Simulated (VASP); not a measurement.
TeAs, 2 atoms in the cell. The typed cell holds 2 atoms: a = 4.169 Å, b = 4.183 Å, c = 4.238 Å, α = 60.07°, β = 60.10°, γ = 59.87°. The cell comes from a database or a generator and needn't be the stable form of this composition. The cell isn't the ideal one: cell strained at random at fixed volume.

```yaml
Program: VASP 6.6.1
Task: relaxation of cell and atoms
Functional: vdW-DF
Potentials_or_basis: VASP PAW PBE potentials, release 54 (Te, As)
Cutoff: 600 eV
k_mesh: 6 × 6 × 6
Occupations: gaussian, width 0.1 eV
Spin: spin-orbit coupling, no magnetisation
Further_INCAR_settings: ALGO = Normal; EDIFF = 1e-06; IBRION = 2; EDIFFG = -0.005; NSW = 60; ISIF = 3
```

Potentials or basis: VASP PAW PBE potentials, release 54 (Te, As).

Command:

```console
$ cat potpaw_PBE.54/Te/POTCAR potpaw_PBE.54/As/POTCAR > POTCAR
$ mpirun -np 1 vasp_ncl > vasp.out
```

Hardware: 1 thread of AMD EPYC 9R14 (Zen 4), with other jobs on the host.

Problem. How long does it take, and how much memory?

Solution. It took 25 min on 1 thread of AMD EPYC 9R14 (Zen 4) (shared host), peak memory 0.85 GiB. Counts: scf iterations 72, k points 112, ion steps 15.
